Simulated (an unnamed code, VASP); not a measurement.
## Cross-check of Pm between VASP and the unnamed code

Wanted: the spread between two codes on one cell, functional and k mesh. The cell is taken from a series of runs on this material, whose earlier steps may have relaxed or scaled it; both programs get it as it stands.

Program: the unnamed code. Level of theory: plane waves, with VASP 6.6.1 beside it; single point at PBEsol. Results are calculated unless marked as measured.

In doubt: a part-filled 4f shell, where there is one, can sit in one of many states, so energies may not be the lowest and differences between runs may mislead; derivatives with an open 4f shell can jump between states, which bears on forces and vibrations.

**1. The structure**

The structure is hexagonal, space group P6_3/mmc (No. 194). Conventional cell: a = 3.676 Å, b = 3.676 Å, c = 11.799 Å, α = 90.00°, β = 90.00°, γ = 120.00°. Nearest to Pm lie 12 Pm at 3.63 to 3.68 Å. Nearest to Pm lie 12 Pm at 3.63 to 3.68 Å.

Structure file:

```cif
data_structure
_symmetry_space_group_name_H-M 'P 1'
_symmetry_Int_Tables_number 1
_cell_length_a 3.6762
_cell_length_b 3.6762
_cell_length_c 11.7991
_cell_angle_alpha 90.000
_cell_angle_beta 90.000
_cell_angle_gamma 120.000
_cell_volume 138.09
loop_
_atom_site_label
_atom_site_type_symbol
_atom_site_fract_x
_atom_site_fract_y
_atom_site_fract_z
_atom_site_occupancy
Pm1 Pm 0.66667 0.33333 0.75000 1
Pm2 Pm 0.00000 0.00000 0.50000 1
Pm3 Pm 0.33333 0.66667 0.25000 1
Pm4 Pm 0.00000 0.00000 0.00000 1
```

**2. The unnamed code: single point, PBEsol**

The unnamed code runs on its default PAW (the set named soft_2) files.

With cell and atoms fixed, the geometry can't cause a difference; cores, projectors, grids and the points listed under the comparison can.

Input file input.yaml:

```yaml
crystal:
  lattice:
    - [3.6761810624, 0.0, 0.0]
    - [-1.8380905312, 3.183666189, 0.0]
    - [0.0, 0.0, 11.79911146]
  atoms:
    - { symbol: Pm, position: [0.6666666667, 0.3333333333, 0.75], spin: 4.0 }
    - { symbol: Pm, position: [0.0, 0.0, 0.5], spin: 4.0 }
    - { symbol: Pm, position: [0.3333333333, 0.6666666667, 0.25], spin: 4.0 }
    - { symbol: Pm, position: [0.0, 0.0, 0.0], spin: 4.0 }
magnetization:
  spin_polarized: true
kpoints:
  mp_grid: { grid: [12, 12, 4] }
  band_path:
    path:
      - [[0.0, 0.0, 0.0], [0.5, 0.0, 0.0], [0.333333, 0.333333, 0.0], [0.0, 0.0, 0.0], [0.0, 0.0, 0.5], [0.5, 0.0, 0.5], [0.333333, 0.333333, 0.5], [0.0, 0.0, 0.5]]
      - [[0.5, 0.0, 0.5], [0.5, 0.0, 0.0]]
      - [[0.333333, 0.333333, 0.5], [0.333333, 0.333333, 0.0]]
    npoints: 10
scf:
  occupations: { method: fermi_dirac, width: 0.05 }
  n_extra_bands: 12
hamiltonian:
  xc: pbesol
  pseudopotentials: { kind: paw }
output:
  forces: true
  stress: true
  dos:
    projected: true
    de: 0.05
    e_range: [-30, 12]
    nscf_kmesh: { grid: [18, 18, 6] }
  fatbands: true
```

The run is started by

```bash
$ dft run input.yaml --threads 2 --pin off --max-ram 4096MiB --backend cpu --events-out ev --progress --plain --runs-dir out
```

Numbers of over 12 decimals in the logs are rounded to 6 here.

The log of the run:

```text
Warning: the band count 42 (scf.n_extra_bands) hosts the net moment |M| = 16.0000 μB (N_el = 60) but caps the reachable moment at 2·n_bands − N_el = 24.0000 μB, below the 46 bands that the automatic rule leaves for it — a moment growing past the seed, or the majority channel's smearing tail, pins there with fewer empty majority states than that count leaves; raise or omit scf.n_extra_bands unless the cap is intended
Warning: where an SCF of this run starts from atoms to list the orders of its open shells, Pm (sites 0, 1, 2, 3, from 0) starts with 4.20 μB on its 4f shell, in the place of the 4.00 μB that the deck gives it: an open f shell starts with all that it can hold by Hund's first rule. To start from spheres of the given moment, type scf.initial_density.shell_occupations: []
Pm: projections on atomic orbitals take those of the free atom [Kr 4d10] 4f5 5s2 5p6 5d0 6s2, of charge +0.00 (hamiltonian.pseudopotentials.projection_atoms); the dataset's partial waves leave at most 2.4e-5 of an orbital's norm unspanned inside its sphere
scf.n_extra_bands = 12 over 30 filled bands (N_el = 60.0): the run solves 42 bands
Engine: dft, aarch64-unknown-linux-gnu
Pseudopotentials: kind: paw
Pseudopotential: Pm, paw, valence charge 15, recommended cutoff 590 eV (normal), Pm.paw
Functional definition: PBEsol
  exchange = pbesol_x
  correlation = pbesol_c
Crystal: 4 atoms, lattice volume = 138.094 Å³
Basis set: ecut = 590 eV, 4565 PW (Γ), exchange–correlation on 72×72×216 points (8 copies of the dense FFT grid, shifted against one another)
Bands: 42, of which v1, the nominal top of the filled ones, is band 30 counted from 1 (29 counted from 0)
Symmetry: 24 space group operations
Space group: P63/mmc (ITA 194), of the structure as read, at distance tolerance 5.2e-5 Å
Magnetic group: BNS 194.263 (UNI 1493), of the structure as read, at distance tolerance 5.2e-5 Å
k-points: 57 of 576
Non-local potential: Pm, projectors of the file, l = 0: 3, l = 1: 3, l = 2: 3, l = 3: 4
PAW form: soft (Blöchl's): semilocal exchange-correlation on the pseudo side does not see the compensation charge
PAW frozen core: Pm, as the file was generated: its core relaxes under this functional
PAW one-centre angular grid: Pm, 590 points (default); XC on 64 Gauss nodes
Initial density: superposition of atomic densities (chi_scale 0.1, normalization cell)
Starting moments: Σ|m| = 16 μB on 4 of 4 sites
Initial wavefunctions: pseudopotential atomic-orbital guess
Functional: x = pbesol(κ = 0.804, μ = 0.123457), c = pbesol(β = 0.046)
iter 1 solved again at ethr=1.44e-3 eV; its pass at ethr=3.10e-3 eV (dr2=8.62e-1 eV) is discarded
SCF iter   1: F=—  HF=-30695.988444 eV  |F-HF|=—  |Δ(HF+E_count)|=         —  Δρ=2.73e-2 (↑2.73e-2 ↓2.56e-2)  dr2=8.52e-1  dr2_m=5.22e-1  M=12.341 μB ∫|m|=18.033 μB  β_m=0.30  ethr=1.44e-3  ⟨swp⟩=1.0  Hψ=23536  notcnv=0
Mixer restart at iter 1: flushing history
preconditioner: auto → Kerker (q_TF=auto, 2.374 Å⁻¹)  [metal: Δε(μ)=0.000 eV  Ē_g=11.766 eV  σ=0.050 eV  W_gap=0.00  n_scr=38 (ndim 8)  ℏωp=22.8 eV  f_vac=0.000  D(μ)=49.83/eV (n_scr^D=1254)]
spin=Collinear: Kerker preconditioning applied to the charge; magnetization (m = ρ↑ − ρ↓) channel mixes plain (no charge-response kernel on spin).
SCF iter   2: F=—  HF=-30699.855859 eV  |F-HF|=—  |Δ(HF+E_count)|=    3.87e0  Δρ=2.38e-2 (↑2.38e-2 ↓8.23e-3)  dr2=2.40e-1  dr2_m=2.39e-1  M=13.784 μB ∫|m|=18.111 μB  β_m=0.44  ethr=1.42e-3  ⟨swp⟩=3.7  Hψ=10159  notcnv=0  defer=5
SCF iter   3: F=—  HF=-30701.853799 eV  |F-HF|=—  |Δ(HF+E_count)|=         —  Δρ=5.45e-2 (↑5.45e-2 ↓4.94e-3)  dr2=2.51e-1  dr2_m=9.53e-1  M=15.097 μB ∫|m|=18.101 μB  β_m=1.00  ethr=3.99e-4  ⟨swp⟩=4.9  Hψ=13253  notcnv=0  defer=77  κ⁻¹=1.0e0(r=1)
SCF iter   4: F=—  HF=-30703.025073 eV  |F-HF|=—  |Δ(HF+E_count)|=    1.17e0  Δρ=3.68e-2 (↑3.68e-2 ↓7.95e-3)  dr2=8.55e-2  dr2_m=4.75e-1  M=17.494 μB ∫|m|=17.855 μB  β_m=0.44  ethr=8.33e-5  ⟨swp⟩=6.8  Hψ=19191  notcnv=1  defer=223
SCF iter   5: F=—  HF=-30703.352021 eV  |F-HF|=—  |Δ(HF+E_count)|=   3.27e-1  Δρ=2.77e-2 (↑2.77e-2 ↓7.81e-3)  dr2=4.47e-2  dr2_m=2.91e-1  M=18.393 μB ∫|m|=18.410 μB  β_m=0.45  ethr=8.33e-5  ⟨swp⟩=4.8  Hψ=10577  notcnv=1  defer=203
SCF iter   6: F=—  HF=-30703.852667 eV  |F-HF|=—  |Δ(HF+E_count)|=   5.01e-1  Δρ=9.03e-3 (↑9.03e-3 ↓4.57e-3)  dr2=7.02e-3  dr2_m=4.18e-2  M=19.995 μB ∫|m|=19.995 μB  β_m=0.74  ethr=7.45e-5  ⟨swp⟩=6.5  Hψ=16469  notcnv=0  defer=239
SCF iter   7: F=—  HF=-30703.948602 eV  |F-HF|=—  |Δ(HF+E_count)|=   9.59e-2  Δρ=6.38e-3 (↑6.38e-3 ↓2.47e-3)  dr2=5.81e-3  dr2_m=1.94e-2  M=20.626 μB ∫|m|=20.627 μB  β_m=0.80  ethr=1.17e-5  ⟨swp⟩=6.3  Hψ=15350  notcnv=0  defer=173
SCF iter   8: F=—  HF=-30703.892786 eV  |F-HF|=—  |Δ(HF+E_count)|=   5.58e-2  Δρ=1.09e-2 (↑1.09e-2 ↓1.87e-3)  dr2=3.62e-2  dr2_m=4.14e-2  M=20.868 μB ∫|m|=20.868 μB  β_m=0.60  ethr=9.68e-6  ⟨swp⟩=6.4  Hψ=13887  notcnv=0  defer=171  recentre
[...]
SCF iter  36: F=—  HF=-30704.016698 eV  |F-HF|=—  |Δ(HF+E_count)|=   3.49e-7  Δρ=3.11e-4 (↑3.11e-4 ↓9.15e-7)  dr2=7.41e-6  dr2_m=3.07e-5  M=21.344 μB ∫|m|=21.344 μB  β_m=0.12  ethr=1.16e-11  ⟨swp⟩=3.7  Hψ=10557  notcnv=0  defer=134
SCF iter  37: F=—  HF=-30704.016698 eV  |F-HF|=—  |Δ(HF+E_count)|=   3.05e-8  Δρ=3.17e-4 (↑3.17e-4 ↓1.11e-6)  dr2=7.63e-6  dr2_m=3.18e-5  M=21.345 μB ∫|m|=21.345 μB  β_m=0.06  ethr=1.16e-11  ⟨swp⟩=4.3  Hψ=10942  notcnv=0  defer=134
SCF iter  38: F=—  HF=-30704.016686 eV  |F-HF|=—  |Δ(HF+E_count)|=   1.23e-5  Δρ=2.73e-4 (↑2.73e-4 ↓9.02e-6)  dr2=7.68e-6  dr2_m=2.37e-5  M=21.345 μB ∫|m|=21.345 μB  β_m=0.10  ethr=1.16e-11  ⟨swp⟩=7.3  Hψ=15752  notcnv=0  defer=134
SCF iter  39: F=—  HF=-30704.016694 eV  |F-HF|=—  |Δ(HF+E_count)|=   8.11e-6  Δρ=2.18e-4 (↑2.18e-4 ↓9.62e-6)  dr2=5.05e-6  dr2_m=1.51e-5  M=21.336 μB ∫|m|=21.336 μB  β_m=0.67  ethr=1.16e-11  ⟨swp⟩=6.5  Hψ=17687  notcnv=0  defer=134
SCF iter  40: F=—  HF=-30704.016558 eV  |F-HF|=—  |Δ(HF+E_count)|=   1.37e-4  Δρ=3.98e-4 (↑3.98e-4 ↓2.01e-5)  dr2=2.73e-5  dr2_m=5.06e-5  M=21.330 μB ∫|m|=21.330 μB  β_m=0.68  ethr=1.16e-11  ⟨swp⟩=9.2  Hψ=18063  notcnv=2  defer=134  recentre
SCF iter  41: F=—  HF=-30704.016674 eV  |F-HF|=—  |Δ(HF+E_count)|=   1.16e-4  Δρ=2.16e-4 (↑2.16e-4 ↓1.82e-5)  dr2=6.47e-6  dr2_m=1.49e-5  M=21.332 μB ∫|m|=21.333 μB  β_m=0.92  ethr=1.16e-11  ⟨swp⟩=8.2  Hψ=15947  notcnv=2  defer=134
SCF iter  42: F=—  HF=-30704.016691 eV  |F-HF|=—  |Δ(HF+E_count)|=   1.71e-5  Δρ=1.22e-4 (↑1.22e-4 ↓7.84e-6)  dr2=3.01e-6  dr2_m=4.79e-6  M=21.339 μB ∫|m|=21.339 μB  β_m=0.87  ethr=1.16e-11  ⟨swp⟩=6.3  Hψ=16986  notcnv=0  defer=134
SCF iter  43: F=—  HF=-30704.016708 eV  |F-HF|=—  |Δ(HF+E_count)|=   1.74e-5  Δρ=2.12e-5 (↑2.12e-5 ↓4.43e-6)  dr2=3.91e-8  dr2_m=1.60e-7  M=21.342 μB ∫|m|=21.342 μB  β_m=0.94  ethr=1.16e-11  ⟨swp⟩=7.5  Hψ=15318  notcnv=2  defer=134
SCF iter  44: F=—  HF=-30704.016708 eV  |F-HF|=—  |Δ(HF+E_count)|=   9.71e-8  Δρ=1.02e-5 (↑1.02e-5 ↓1.18e-6)  dr2=2.57e-8  dr2_m=3.42e-8  M=21.343 μB ∫|m|=21.343 μB  β_m=0.97  ethr=1.16e-11  ⟨swp⟩=4.6  Hψ=11836  notcnv=0  defer=134
SCF iter  45: F=-30704.016708 eV  HF=-30704.016708 eV  |F-HF|=1.33e-9  |Δ(HF+E_count)|=   1.85e-7  Δρ=2.46e-6 (↑2.46e-6 ↓1.49e-7)  dr2=1.97e-9  dr2_m=1.93e-9  M=21.344 μB ∫|m|=21.344 μB  ethr=1.16e-11  ⟨swp⟩=13.7  Hψ=29739  notcnv=0
SCF 1 converged in 45 iterations: F = -30704.016708 eV  dr2 = 1.97e-9
  greatest PAW one-centre occupation: 0.969 electrons in one spin orbital (limit 2), on the Pm atom at site 3 (counted from 0), in its partial waves of l = 0
WARN: the bands leave out some 1.082e0 electrons a cell, over the threshold 1e-3 (by scf.eigensolver.empty_state_threshold): the first level above them, at 11.2468 eV, would hold 8.240e-1 of 1 at k-index 1 (spin ↑), k = (0.0000, 0.0000, 0.2500) — raise scf.n_extra_bands (try 59 bands in all)
NSCF: frozen V_eff on 93 k-points
NSCF: frozen V_eff on 148 k-points
SCF converged after 45 iterations
Magnetization: 21.3439 μB (40.6720 up, 19.3280 down)
Absolute magnetization: 21.3440 μB (∫|ρ↑−ρ↓|, with the PAW one-centre terms)
Spin contamination: 0.0308 ħ² per cell (⟨S²⟩ above its minimum at these occupations)
Per-site moments (μB) at R_I (Å): [(4.943549, 1.499025), (4.965444, 1.499025), (4.943549, 1.499025), (4.965444, 1.499025)]
Free energy (F): -30704.016708 eV
Harris-Foulkes:  -30704.016708 eV  (|F-HF|=1.33e-9)
Internal energy: -30703.879370 eV  (E = F + TS)
E sigma→0 (E₀):  -30703.948039 eV
Entropy (-TS):   -0.137339 eV (-34.335 meV/atom)
Fermi energy:    11.323965 eV
--- Per-component energies (eV) ---
  E_band       = -73.007396
  E_kinetic    = 1369.824712
  E_local      = -5643.899761  (includes V_loc(G=0)·N_el)
  E_nonlocal   = 2059.326358
  E_hartree    = 1895.312547
  E_xc         = -2207.486213
  E_vxc        = -783.782660  (∫ρ·V_xc dr)
  E_paw        = -22429.447834  (= ΣΔE_a, less E_core_relax)
  E_vpaw       = -865.101508  (= ΣTr[D̂ρ^β], less what the cores' own moments, if any, meet on the grid)
  E_core_relax = -0.111438  (the energy of the cores' relaxation)
  E_aug_tail   = -0.001627  (compensation charges beyond the density's cutoff)
  E_ewald      = -5747.396113
  E_smearing   = -0.137339  (= −TS)
  E_closure    = -0.000000  (closes the sum)
  Σ components = -30704.016708   (vs F -30704.016708, Δ=0.00e0)
--- Forces (eV/Å), atoms counted from 1 ---
  atom   1  Pm     0.00000000    -0.00000000     0.00000000
  atom   2  Pm     0.00000000     0.00000000     0.00000000
  atom   3  Pm    -0.00000000    -0.00000000     0.00000000
  atom   4  Pm     0.00000000     0.00000000     0.00000000
  max |Σ_I F_I| component: 2.31e-18 eV/Å
--- Stress (GPa, compression-positive) ---
       -1.274692      -0.000000       0.000000
        0.000000      -1.274692       0.000000
        0.000000       0.000000      -1.266302
  P = ⅓ Tr σ = -1.2719 GPa (-12.719 kbar)
--- Band table (eV; the first three rows and the last of 114) ---
  k-point 0 ↑: bands = [... 26 lower, 10.9756, 11.0444, 11.0444, 11.0606, 11.0616, 11.0625, 11.0635, 11.0704, ... 8 higher]
  k-point 1 ↑: bands = [... 26 lower, 11.0056, 11.0346, 11.0346, 11.0457, 11.0531, 11.0610, 11.0629, 11.0710, ... 8 higher]
  k-point 2 ↑: bands = [... 26 lower, 11.0132, 11.0132, 11.0398, 11.0398, 11.0618, 11.0618, 11.0720, 11.0720, ... 8 higher]
  k-point 56 ↓: bands = [... 26 lower, 13.1966, 13.1966, 14.0299, 14.0299, 14.0446, 14.0446, 14.0541, 14.0541, ... 8 higher]
```

Wall time 5.2 min (2 threads of Arm Neoverse V2, shared host); peak memory 1.6 GiB.

Reading the cycles: dr2 is the Hartree energy of the density residual (eV), the measure of convergence; HF is the Harris–Foulkes estimate of the energy, which meets the free energy F at convergence.

(Part 1 of 2 ends here.)

[Lines on the potential files, build, host, timing and source positions are cut from VASP's logs without a mark.]

[Logs are printed without paths, hosts, clocks, repeated set-up lines and the standing remarks that a program may print on its own settings, such as how far it seeks lower states.]

[Hosts, paths, dates, database ids (printed as entryN), source tags and the programs' standing remarks are cut or masked in the printed files.]
